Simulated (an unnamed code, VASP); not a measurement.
# Cross-check of Ta2Se between VASP and the unnamed code

One calculation is typed for both programs; each brings its own data sets. How far apart do they land? The structure shown comes from an earlier run, which isn't shown and may have moved the atoms alone.

Program: the unnamed code. Level of theory: plane waves, with VASP 6.6.1 beside it; LDA. Results are calculated unless marked as measured.

### Step 1. The starting structure

Symmetry: P4/nmm, No. 129, tetragonal system. Conventional cell: a = 3.337 Å, b = 3.337 Å, c = 9.723 Å, α = 90.00°, β = 90.00°, γ = 90.00°. Nearest to Ta lie 4 Se at 2.65 Å and 4 Ta at 2.86 Å. Nearest to Ta lie 8 Ta at 2.78 to 2.86 Å and 1 Se at 2.81 Å. Se has 5 Ta at 2.65 to 2.81 Å nearest. Farther neighbours and most contacts between anions are not listed.

Structure file:

```cif
data_structure
_symmetry_space_group_name_H-M 'P4/nmm:1'
_symmetry_Int_Tables_number 129
_cell_length_a 3.3371
_cell_length_b 3.3371
_cell_length_c 9.7232
_cell_angle_alpha 90.000
_cell_angle_beta 90.000
_cell_angle_gamma 90.000
_cell_volume 108.28
loop_
_atom_site_label
_atom_site_type_symbol
_atom_site_symmetry_multiplicity
_atom_site_Wyckoff_symbol
_atom_site_fract_x
_atom_site_fract_y
_atom_site_fract_z
_atom_site_occupancy
Ta1 Ta 2 c 0.50000 0.00000 0.75806 1
Ta2 Ta 2 c 0.50000 0.00000 0.07597 1
Se1 Se 2 c 0.50000 0.00000 0.36499 1
```

### Step 2. The unnamed code: elastic constants, LDA

The unnamed code runs on its PAW soft_1 files.

Elastic constants are differences of stresses under small strains, so they test the stress and the mesh.

Contents of input.yaml:

```yaml
crystal:
  lattice:
    - [3.3371014829, 0.0, 0.0]
    - [0.0, 3.3371014829, 0.0]
    - [0.0, 0.0, 9.7232293592]
  atoms:
    - { symbol: Ta, position: [0.5, 0.0, 0.7580615691] }
    - { symbol: Ta, position: [0.0, 0.5, 0.2419384309] }
    - { symbol: Ta, position: [0.5, 0.0, 0.0759567104] }
    - { symbol: Ta, position: [0.0, 0.5, 0.9240432896] }
    - { symbol: Se, position: [0.5, 0.0, 0.3650037468] }
    - { symbol: Se, position: [0.0, 0.5, 0.6349962532] }
kpoints:
  mp_grid: { grid: [6, 6, 2] }
hamiltonian:
  xc: lda
  pseudopotentials: { kind: paw, paw: { folder: soft_1 }, xc_functional: pbe }
scf:
  occupations: { method: gaussian, width: 0.1 }
output:
  forces: true
  stress: true
  eigenvalues: true
basis:
  ecutwfc: 260.0
elastic:
  mode: relaxed_ion
  amplitude: 0.01
  stencil: two_point
```

Run with:

```bash
> dft run input.yaml --threads 8 --pin off --max-ram 15360MiB --backend cpu --events-out ev --progress --plain --runs-dir out
```

Numbers of over 12 decimals in the logs are rounded to 6 here.

What it wrote:

```text
Warning: basis.ecutwfc = 260 eV is below the records' recommended 420 eV, and the density's cutoff is lower with it unless basis.ecutrho_ratio is high enough to keep the records' density cutoff: compare with a run at a higher cutoff
Engine: dft, aarch64-unknown-linux-gnu
Pseudopotentials: kind: paw
Pseudopotential: Ta, paw, valence charge 13, recommended cutoff 420 eV (normal), soft_1/Ta.paw
Pseudopotential: Se, paw, valence charge 16, recommended cutoff 420 eV (normal), soft_1/Se.paw
Functional definition: SPW92
  exchange = slater_x
  correlation = pw_c
Crystal: 6 atoms, lattice volume = 108.280 Å³
Basis set: ecut = 260 eV, 1037 PW (Γ)
Bands: 51, of which v1, the nominal top of the filled ones, is band 42 counted from 1 (41 counted from 0)
Symmetry: 16 space group operations
Space group: P4/nmm (ITA 129), of the structure as read, at distance tolerance 4.8e-5 Å
k-points: 20 of 72
Non-local potential: Ta, projectors of the file, l = 0: 3, l = 1: 2, l = 2: 2, l = 3: 1
Non-local potential: Se, projectors of the file, l = 0: 2, l = 1: 2, l = 2: 3, l = 3: 1
PAW form: soft (Blöchl's): semilocal exchange-correlation on the pseudo side does not see the compensation charge
PAW frozen core: Ta, regenerated for the run's functional, and the local potential with it (the file was generated under x = pbe(κ = 0.804, μ = 0.219515), c = pbe(β = 0.066725))
PAW frozen core: Se, regenerated for the run's functional, and the local potential with it (the file was generated under x = pbe(κ = 0.804, μ = 0.219515), c = pbe(β = 0.066725))
PAW one-centre angular grid: Ta, 590 points (default); XC on 64 Gauss nodes
PAW one-centre angular grid: Se, 590 points (default); XC on 64 Gauss nodes
Initial density: superposition of atomic densities (chi_scale 0.1, normalization cell, long waves of neutral atoms (reshape's long-wave potential 2.57 eV rms, cloud 2.90 Å wide))
Initial wavefunctions: pseudopotential atomic-orbital guess
Functional: x = slater, c = lda
SCF iter   1: F=—  HF=-49531.309577 eV  |F-HF|=—  |Δ(HF+E_count)|=         —  Δρ=1.65e-1  dr2=4.11e2  ethr=3.10e-3  ⟨swp⟩=6.3  Hψ=4000  notcnv=0
preconditioner: auto → Kerker (q_TF=auto, 2.615 Å⁻¹)  [metal: Δε(μ)=0.018 eV  Ē_g=6.420 eV  σ=0.100 eV  W_gap=0.10  n_scr=28 (ndim 8)  ℏωp=20.2 eV  f_vac=0.001  D(μ)=4.27/eV (n_scr^D=32)]
SCF iter   2: F=—  HF=-49516.253529 eV  |F-HF|=—  |Δ(HF+E_count)|=    1.51e1  Δρ=1.01e-1  dr2=1.79e2  ethr=3.10e-3  ⟨swp⟩=3.2  Hψ=2181  notcnv=0  defer=52
SCF iter   3: F=—  HF=-49503.835393 eV  |F-HF|=—  |Δ(HF+E_count)|=    1.24e1  Δρ=3.97e-2  dr2=2.33e1  ethr=3.10e-3  ⟨swp⟩=3.8  Hψ=2299  notcnv=0  defer=64
SCF iter   4: F=—  HF=-49501.870061 eV  |F-HF|=—  |Δ(HF+E_count)|=    1.97e0  Δρ=2.04e-2  dr2=1.90e0  ethr=3.10e-3  ⟨swp⟩=3.4  Hψ=1589  notcnv=0  defer=69
SCF iter   5: F=—  HF=-49501.607033 eV  |F-HF|=—  |Δ(HF+E_count)|=   2.63e-1  Δρ=6.82e-3  dr2=2.25e-1  ethr=2.26e-3  ⟨swp⟩=3.1  Hψ=1553  notcnv=0  defer=55
SCF iter   6: F=—  HF=-49501.584430 eV  |F-HF|=—  |Δ(HF+E_count)|=   2.26e-2  Δρ=2.21e-3  dr2=1.92e-2  ethr=2.68e-4  ⟨swp⟩=2.1  Hψ=1174  notcnv=0  defer=53
SCF iter   7: F=—  HF=-49501.580892 eV  |F-HF|=—  |Δ(HF+E_count)|=   3.54e-3  Δρ=8.64e-4  dr2=2.52e-3  ethr=2.28e-5  ⟨swp⟩=2.0  Hψ=1262  notcnv=0  defer=53
SCF iter   8: F=—  HF=-49501.580517 eV  |F-HF|=—  |Δ(HF+E_count)|=   3.75e-4  Δρ=3.66e-4  dr2=6.95e-4  ethr=3.00e-6  ⟨swp⟩=2.0  Hψ=1184  notcnv=0  defer=53
SCF iter   9: F=—  HF=-49501.580436 eV  |F-HF|=—  |Δ(HF+E_count)|=   8.02e-5  Δρ=6.45e-5  dr2=2.56e-5  ethr=8.27e-7  ⟨swp⟩=2.0  Hψ=1073  notcnv=0  defer=53
SCF iter  10: F=—  HF=-49501.580434 eV  |F-HF|=—  |Δ(HF+E_count)|=   2.60e-6  Δρ=6.10e-6  dr2=7.35e-8  ethr=3.04e-8  ⟨swp⟩=2.0  Hψ=1176  notcnv=0  defer=53
[...]
SCF 1 converged in 16 iterations: F = -49501.580437 eV  dr2 = 2.17e-14
[...]
SCF iter   1: F=—  HF=-49501.575141 eV  |F-HF|=—  |Δ(HF+E_count)|=         —  Δρ=3.87e-9  dr2=2.35e-14  ethr=1.00e-12  ⟨swp⟩=1.2  Hψ=4400  notcnv=0
iter 2 did not close the SCF: its close was put off for the readings that it lacked (scf_convergence_deferred on its scf_iter line)
SCF iter   2: F=-49501.575141 eV  HF=-49501.575141 eV  |F-HF|=0.00e0  |Δ(HF+E_count)|=  1.46e-11  Δρ=2.62e-9  dr2=1.16e-14  ethr=1.19e-16 (applied; sched 1.00e-12)  ⟨swp⟩=2.9  Hψ=2669  notcnv=0
iter 3 did not close the SCF: its close was put off for the readings that it lacked (scf_convergence_deferred on its scf_iter line)
SCF iter   3: F=-49501.575141 eV  HF=-49501.575141 eV  |F-HF|=7.28e-12  |Δ(HF+E_count)|=  1.46e-11  Δρ=4.70e-10  dr2=3.75e-16  ethr=1.19e-16 (applied; sched 1.00e-12)  ⟨swp⟩=1.0  Hψ=1326  notcnv=0
iter 4 did not close the SCF: its close was put off for the readings that it lacked (scf_convergence_deferred on its scf_iter line)
SCF iter   4: F=-49501.575141 eV  HF=-49501.575141 eV  |F-HF|=7.28e-12  |Δ(HF+E_count)|=    0.00e0  Δρ=2.12e-10  dr2=5.51e-17  ethr=1.19e-16 (applied; sched 1.00e-12)  ⟨swp⟩=1.0  Hψ=1326  notcnv=0
iter 5 did not close the SCF: its close was put off for the readings that it lacked (scf_convergence_deferred on its scf_iter line)
SCF iter   5: F=-49501.575141 eV  HF=-49501.575141 eV  |F-HF|=2.18e-11  |Δ(HF+E_count)|=  2.18e-11  Δρ=5.08e-11  dr2=1.07e-17  ethr=1.19e-16 (applied; sched 1.00e-12)  ⟨swp⟩=1.0  Hψ=1326  notcnv=0
SCF iter   6: F=-49501.575141 eV  HF=-49501.575141 eV  |F-HF|=7.28e-12  |Δ(HF+E_count)|=  7.28e-12  Δρ=2.34e-11  dr2=4.37e-18  ethr=1.00e-12  ⟨swp⟩=1.0  Hψ=2756  notcnv=0
SCF 47 converged in 6 iterations: F = -49501.575141 eV  dr2 = 4.37e-18
SCF converged after 11 iterations
Free energy (F): -49501.580438 eV
Harris-Foulkes:  -49501.580438 eV  (|F-HF|=0.00e0)
Internal energy: -49501.569124 eV  (E = F + TS)
E sigma→0 (E₀):  -49501.574781 eV
Entropy (-TS):   -0.011314 eV (-1.886 meV/atom)
Fermi energy:    16.994896 eV
--- Per-component energies (eV) ---
  E_band       = -1090.659366
  E_kinetic    = 1807.561601
  E_local      = -7051.858655  (includes V_loc(G=0)·N_el)
  E_nonlocal   = -711.572198
  E_hartree    = 3418.612132
  E_xc         = -1448.599447
  E_vxc        = -1124.106809  (∫ρ·V_xc dr)
  E_paw        = -36335.032176  (= ΣΔE_a)
  E_vpaw       = -847.870363  (= ΣTr[D̂ρ^β])
  E_aug_tail   = -0.037206  (compensation charges beyond the density's cutoff)
  E_ewald      = -9186.113883
  E_core_change = 5.470708  (= ΣΔE_core)
  E_smearing   = -0.011314  (= −TS)
  E_closure    = -0.000000  (closes the sum)
  Σ components = -49501.580438   (vs F -49501.580438, Δ=0.00e0)
--- Forces (eV/Å), atoms counted from 1 ---
  atom   1  Ta     0.00000000     0.00000000    -0.00001016
  atom   2  Ta     0.00000000     0.00000000     0.00001016
  atom   3  Ta     0.00000000     0.00000000    -0.00001616
  atom   4  Ta     0.00000000     0.00000000     0.00001616
  atom   5  Se     0.00000000     0.00000000    -0.00002282
  atom   6  Se     0.00000000     0.00000000     0.00002282
  max |Σ_I F_I| component: 0.00e0 eV/Å
--- Stress (GPa, compression-positive) ---
        0.024650       0.000000       0.000000
        0.000000       0.024650       0.000000
        0.000000       0.000000      -0.038202
  P = ⅓ Tr σ = 0.0037 GPa (0.037 kbar)
--- Band table (eV; the first three rows and the last of 20) ---
  k-point 0: bands = [... 38 lower, 15.6399, 16.7265, 17.1588, 17.1588, 17.3553, 17.3553, 17.6712, 18.3407, ... 5 higher]
  k-point 1: bands = [... 38 lower, 15.6969, 16.7306, 17.1639, 17.1639, 17.3349, 17.3349, 17.6728, 17.8726, ... 5 higher]
  k-point 2: bands = [... 38 lower, 15.8589, 16.1437, 16.5146, 16.7972, 17.2831, 17.3300, 17.6240, 18.2817, ... 5 higher]
  k-point 19: bands = [... 38 lower, 15.0582, 15.0582, 16.7603, 16.7603, 17.7779, 17.7779, 19.8631, 19.8631, ... 5 higher]
--- Elastic constants: 4 strain directions × 2 members + reference (group order 16) ---
  dense FFT box of the reference and of every strained cell: 18×18×54
  strains applied: 11, 33, 23, 12; error gains: componentwise 1.00 (the most a stress slope's error grows in a printed constant), spectral 1.41 (1 for all six strains in a standard setting)
  reference relaxed by the batch: 4 steps; max|allowed force component| 3.37e-3 eV/Å at the deck's positions, 2.28e-5 at the last accepted step, 2.28e-5 by the solve of record
  largest displacement 1.0e-4 Å; the constants are those of the deck's cell at these positions:
  atoms:
    - { symbol: Ta, position: [0.5, 0, 0.758065] }
    - { symbol: Ta, position: [0, 0.5, 0.241935] }
    - { symbol: Ta, position: [0.5, 0, 0.075967] }
    - { symbol: Ta, position: [0, 0.5, 0.924033] }
    - { symbol: Se, position: [0.5, 0, 0.364995] }
    - { symbol: Se, position: [0, 0.5, 0.635005] }
  C = ∂σ_k/∂η_j (tension-positive GPa; Voigt order 11 22 33 23 13 12):
       291.805    143.998     33.833      0.000      0.000     -0.000
       143.998    291.805     33.833      0.000      0.000     -0.000
        34.789     34.789     99.360      0.000      0.000     -0.000
         0.000      0.000      0.000     35.630      0.000      0.000
         0.000      0.000      0.000      0.000     35.630      0.000
        -0.000     -0.000      0.000      0.000      0.000    131.012
  reference stress σ⁰ (GPa):     -0.025     -0.025      0.038     -0.000     -0.000     -0.000
  C* (energy form; C + prestress term) asymmetry max|C*_kj − C*_jk| = 1.019e0 GPa — a small one proves nothing (zero by symmetry where the batch's group is 432, −43m or m−3m); a large one is finite-difference/SCF noise where every solve meets its electron count
  moduli (Voigt/Reuss/Hill, GPa): K = 123.13/82.34/102.74   G = 71.81/52.44/62.13   E = 155.12   ν = 0.248
  mechanically stable: yes (min eigenvalue of sym C = 35.63 GPa)
  strain η (Voigt 11):  stress-route row diagonal C_11 = 291.80 GPa, energy-path curvature d²(F+E_count+ΔE)/dδ²/Ω₀ = 301.97 GPa
         δ    σ_11 (GPa)             F (eV)   n_scf  n_hpsi   n_pw
    -1.000e-2      -3.0174      -49501.5641702       6   17614   1036   relax 4 steps, max|allowed force component| 1.97e-6 eV/Å
     1.000e-2       2.8187      -49501.5736535       6   17575   1057   relax 4 steps, max|allowed force component| 1.52e-5 eV/Å
  strain η (Voigt 33):  stress-route row diagonal C_33 = 99.36 GPa, energy-path curvature d²(F+E_count+ΔE)/dδ²/Ω₀ = 139.96 GPa
         δ    σ_33 (GPa)             F (eV)   n_scf  n_hpsi   n_pw
    -1.000e-2      -0.9775      -49501.5576371       6   11025   1036   relax 4 steps, max|allowed force component| 1.40e-5 eV/Å
     1.000e-2       1.0097      -49501.5704945       6   11096   1056   relax 5 steps, max|allowed force component| 7.47e-6 eV/Å
  strain η (Voigt 23):  stress-route row diagonal C_44 = 35.63 GPa, energy-path curvature d²(F+E_count+ΔE)/dδ²/Ω₀ = 35.13 GPa
         δ    σ_23 (GPa)             F (eV)   n_scf  n_hpsi   n_pw
    -1.000e-2      -0.3563      -49501.5774323       6   17654   1051   relax 6 steps, max|allowed force component| 5.00e-5 eV/Å
     1.000e-2       0.3563      -49501.5774323       6   17681   1051   relax 6 steps, max|allowed force component| 1.14e-5 eV/Å
  strain η (Voigt 12):  stress-route row diagonal C_66 = 131.01 GPa, energy-path curvature d²(F+E_count+ΔE)/dδ²/Ω₀ = 123.55 GPa
         δ    σ_12 (GPa)             F (eV)   n_scf  n_hpsi   n_pw
    -1.000e-2      -1.3101      -49501.5751405       6   14216   1048   relax 3 steps, max|allowed force component| 5.89e-6 eV/Å
     1.000e-2       1.3101      -49501.5751405       6   14299   1048   relax 2 steps, max|allowed force component| 1.99e-5 eV/Å
```

It took 37 s on 8 threads of Arm Neoverse V1, shared host; peak memory 0.52 GiB.

(Part 1 of 2 ends here.)

[Lines on the potential files, build, host, timing and source positions are cut from VASP's logs without a mark.]

[Logs are printed without paths, hosts, clocks, repeated set-up lines and the standing remarks that a program may print on its own settings, such as how far it seeks lower states.]

[Hosts, paths, dates, database ids (printed as entryN), source tags and the programs' standing remarks are cut or masked in the printed files.]

[VASP runs that did not converge can be left out without a line of their own.]
